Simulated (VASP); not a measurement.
# Settings for AlN: response to an epitaxial strain

AlN, P6_3mc (no. 186), 4 atoms in the cell. PBE, relaxations at fixed in-plane lattice; PAW potentials Al, N (PBE set). VASP 6.6.1.

Wanted: D ln c / d ln a, c relaxed at each in-plane lattice within 0.03 d ln c / d ln a; biaxial modulus within 3 %.

The series start from Cutoff ENCUT (eV): 550; k mesh: 6 × 6 × 4; EDIFFG: -0.01; Largest in-plane strain: 0.02. Each series keeps the choices made before it.

## Cutoff ENCUT (eV)

| Cutoff ENCUT (eV) | D ln c / d ln a, c relaxed at each in-plane lattice (d ln c / d ln a) | Biaxial modulus (GPa) | SCF iterations | Time (s) |
|---|---|---|---|---|
| 350 | -0.562 | 476.5 | 40 | 30 |
| 400 | -0.536 | 459.5 | 39 | 23 |
| 450 | -0.537 | 452.3 | 28 | 28 |
| 500 | -0.548 | 451.4 | 39 | 29 |
| 550 | -0.553 | 451.4 | 39 | 35 |
| 600 | -0.559 | 451.3 | 44 | 39 |
| 700 (reference) | -0.555 | 451.4 | 44 | 47 |

## k mesh

| k mesh | D ln c / d ln a, c relaxed at each in-plane lattice (d ln c / d ln a) | Biaxial modulus (GPa) | SCF iterations | Time (s) |
|---|---|---|---|---|
| 3 × 3 × 2 | -0.602 | 447.4 | 40 | 20 |
| 5 × 5 × 3 | -0.547 | 451.9 | 39 | 22 |
| 6 × 6 × 4 | -0.548 | 451.4 | 39 | 29 |
| 8 × 8 × 5 | -0.547 | 451.3 | 39 | 34 |
| 11 × 11 × 6 (reference) | -0.547 | 451.3 | 39 | 54 |

## EDIFFG

| EDIFFG | D ln c / d ln a, c relaxed at each in-plane lattice (d ln c / d ln a) | Biaxial modulus (GPa) | SCF iterations | Time (s) |
|---|---|---|---|---|
| -0.05 | -0.487 | 463.6 | 28 | 17 |
| -0.02 | -0.538 | 452 | 39 | 20 |
| -0.01 | -0.547 | 451.9 | 39 | 22 |
| -0.005 (reference) | -0.547 | 451.8 | 39 | 24 |

## Largest in-plane strain

| Largest in-plane strain | D ln c / d ln a, c relaxed at each in-plane lattice (d ln c / d ln a) | Biaxial modulus (GPa) | SCF iterations | Time (s) |
|---|---|---|---|---|
| 0.02 | -0.538 | 452 | 39 | 20 |
| 0.01 | -0.514 | 456.2 | 27 | 18 |
| 0.03 | -0.554 | 452.6 | 42 | 23 |

## Question

For each series: choose the loosest value from which every tighter one stays within half of the tolerance; for a choice without an order, such as the algorithm, keep the first row unless others stay within half of the tolerance and are at least 30 % faster, and then take the fastest.

## Answer

- Cutoff ENCUT (eV): 500
- k mesh: 5 × 5 × 3
- EDIFFG: -0.02
- Largest in-plane strain: 0.02

## All choices together

| Input | D ln c / d ln a, c relaxed at each in-plane lattice (d ln c / d ln a) | Biaxial modulus (GPa) | Time (s) |
|---|---|---|---|
| only the atoms relax, so c stays (naive) | 0.000 | 505 | 30 |
| chosen settings | -0.538 | 452 | 20 |
| reference settings throughout | -0.558 | 450.8 | 166 |

The tolerance is met.

## The input

INCAR.step1:
```
SYSTEM = AlN
  PREC = Accurate
  ENCUT = 500
  EDIFF = 1E-7
  ISMEAR = 0
  SIGMA = 0.05
  LREAL = .False.
  LASPH = .True.
  NELM = 100
  ALGO = Normal
  LWAVE = .False.
  LCHARG = .False.
  IBRION = 2
  NSW = 40
  ISIF = 3
  EDIFFG = -0.01
  POTIM = 0.5
  KPAR = 4
```

INCAR.step2, as INCAR.step1 but for:
```
- EDIFFG = -0.01
+ EDIFFG = -0.02
+ LATTICE_CONSTRAINTS = .FALSE. .FALSE. .TRUE.
```

KPOINTS:
```
Automatic mesh
0
Gamma
  5 5 3
  0 0 0
```

POSCAR.step1:
```
AlN
1.0
    3.1130000000      0.0000000000      0.0000000000
   -1.5565000000      2.6959370800      0.0000000000
    0.0000000000      0.0000000000      4.9810000000
Al N
2 2
Direct
    0.6666666700      0.3333333300      0.5000000000
    0.3333333300      0.6666666700      0.0000000000
    0.6666666700      0.3333333300      0.8800000000
    0.3333333300      0.6666666700      0.3800000000
```

POSCAR.step2:
```
AlN
1.0
    3.1276405019      0.0000000000      0.0000000000
   -1.5638202509      2.7086161265      0.0000000000
    0.0000000000      0.0000000000      5.0174055553
Al N
2 2
Direct
    0.6666666700      0.3333333300      0.4993255352
    0.3333333300      0.6666666700      0.9993255352
    0.6666666700      0.3333333300      0.8806744648
    0.3333333300      0.6666666700      0.3806744648
```

POSCAR.step3:
```
AlN
1.0
    3.0650876918      0.0000000000      0.0000000000
   -1.5325438459      2.6544438040      0.0000000000
    0.0000000000      0.0000000000      5.0174055553
Al N
2 2
Direct
    0.6666666700      0.3333333300      0.4993255352
    0.3333333300      0.6666666700      0.9993255352
    0.6666666700      0.3333333300      0.8806744648
    0.3333333300      0.6666666700      0.3806744648
```

POSCAR.step4:
```
AlN
1.0
    3.0963640969      0.0000000000      0.0000000000
   -1.5481820484      2.6815299653      0.0000000000
    0.0000000000      0.0000000000      5.0174055553
Al N
2 2
Direct
    0.6666666700      0.3333333300      0.4993255352
    0.3333333300      0.6666666700      0.9993255352
    0.6666666700      0.3333333300      0.8806744648
    0.3333333300      0.6666666700      0.3806744648
```

POSCAR.step5:
```
AlN
1.0
    3.1589169069      0.0000000000      0.0000000000
   -1.5794584534      2.7357022878      0.0000000000
    0.0000000000      0.0000000000      5.0174055553
Al N
2 2
Direct
    0.6666666700      0.3333333300      0.4993255352
    0.3333333300      0.6666666700      0.9993255352
    0.6666666700      0.3333333300      0.8806744648
    0.3333333300      0.6666666700      0.3806744648
```

POSCAR.step6:
```
AlN
1.0
    3.1901933119      0.0000000000      0.0000000000
   -1.5950966560      2.7627884490      0.0000000000
    0.0000000000      0.0000000000      5.0174055553
Al N
2 2
Direct
    0.6666666700      0.3333333300      0.4993255352
    0.3333333300      0.6666666700      0.9993255352
    0.6666666700      0.3333333300      0.8806744648
    0.3333333300      0.6666666700      0.3806744648
```

Commands:
```
cat potpaw_PBE.64/Al/POTCAR potpaw_PBE.64/N/POTCAR > POTCAR
cp INCAR.step1 INCAR
cp POSCAR.step1 POSCAR
mpirun -np 4 vasp_std > vasp.out
# POSCAR: the relaxed cell with a and b scaled by 1
cp INCAR.step2 INCAR
cp POSCAR.step2 POSCAR
mpirun -np 4 vasp_std > vasp.out
# POSCAR: the relaxed cell with a and b scaled by 0.98
cp POSCAR.step3 POSCAR
mpirun -np 4 vasp_std > vasp.out
# POSCAR: the relaxed cell with a and b scaled by 0.99
cp POSCAR.step4 POSCAR
mpirun -np 4 vasp_std > vasp.out
# POSCAR: the relaxed cell with a and b scaled by 1.01
cp POSCAR.step5 POSCAR
mpirun -np 4 vasp_std > vasp.out
# POSCAR: the relaxed cell with a and b scaled by 1.02
cp POSCAR.step6 POSCAR
mpirun -np 4 vasp_std > vasp.out
```

The chosen input took VASP 6.6.1 20 s on 4 cores (AMD EPYC 9R45 (Zen 5)), a shared host.

## An input that fails: the whole cell relaxes, so the strain is gone

It ends without a complaint, but against the starting run it is off by 0.551 d ln c / d ln a in the d ln c / d ln a, c relaxed at each in-plane lattice, 100 % in the biaxial modulus.

Changed tags against the starting input:
```
- LATTICE_CONSTRAINTS = .FALSE. .FALSE. .TRUE.
```
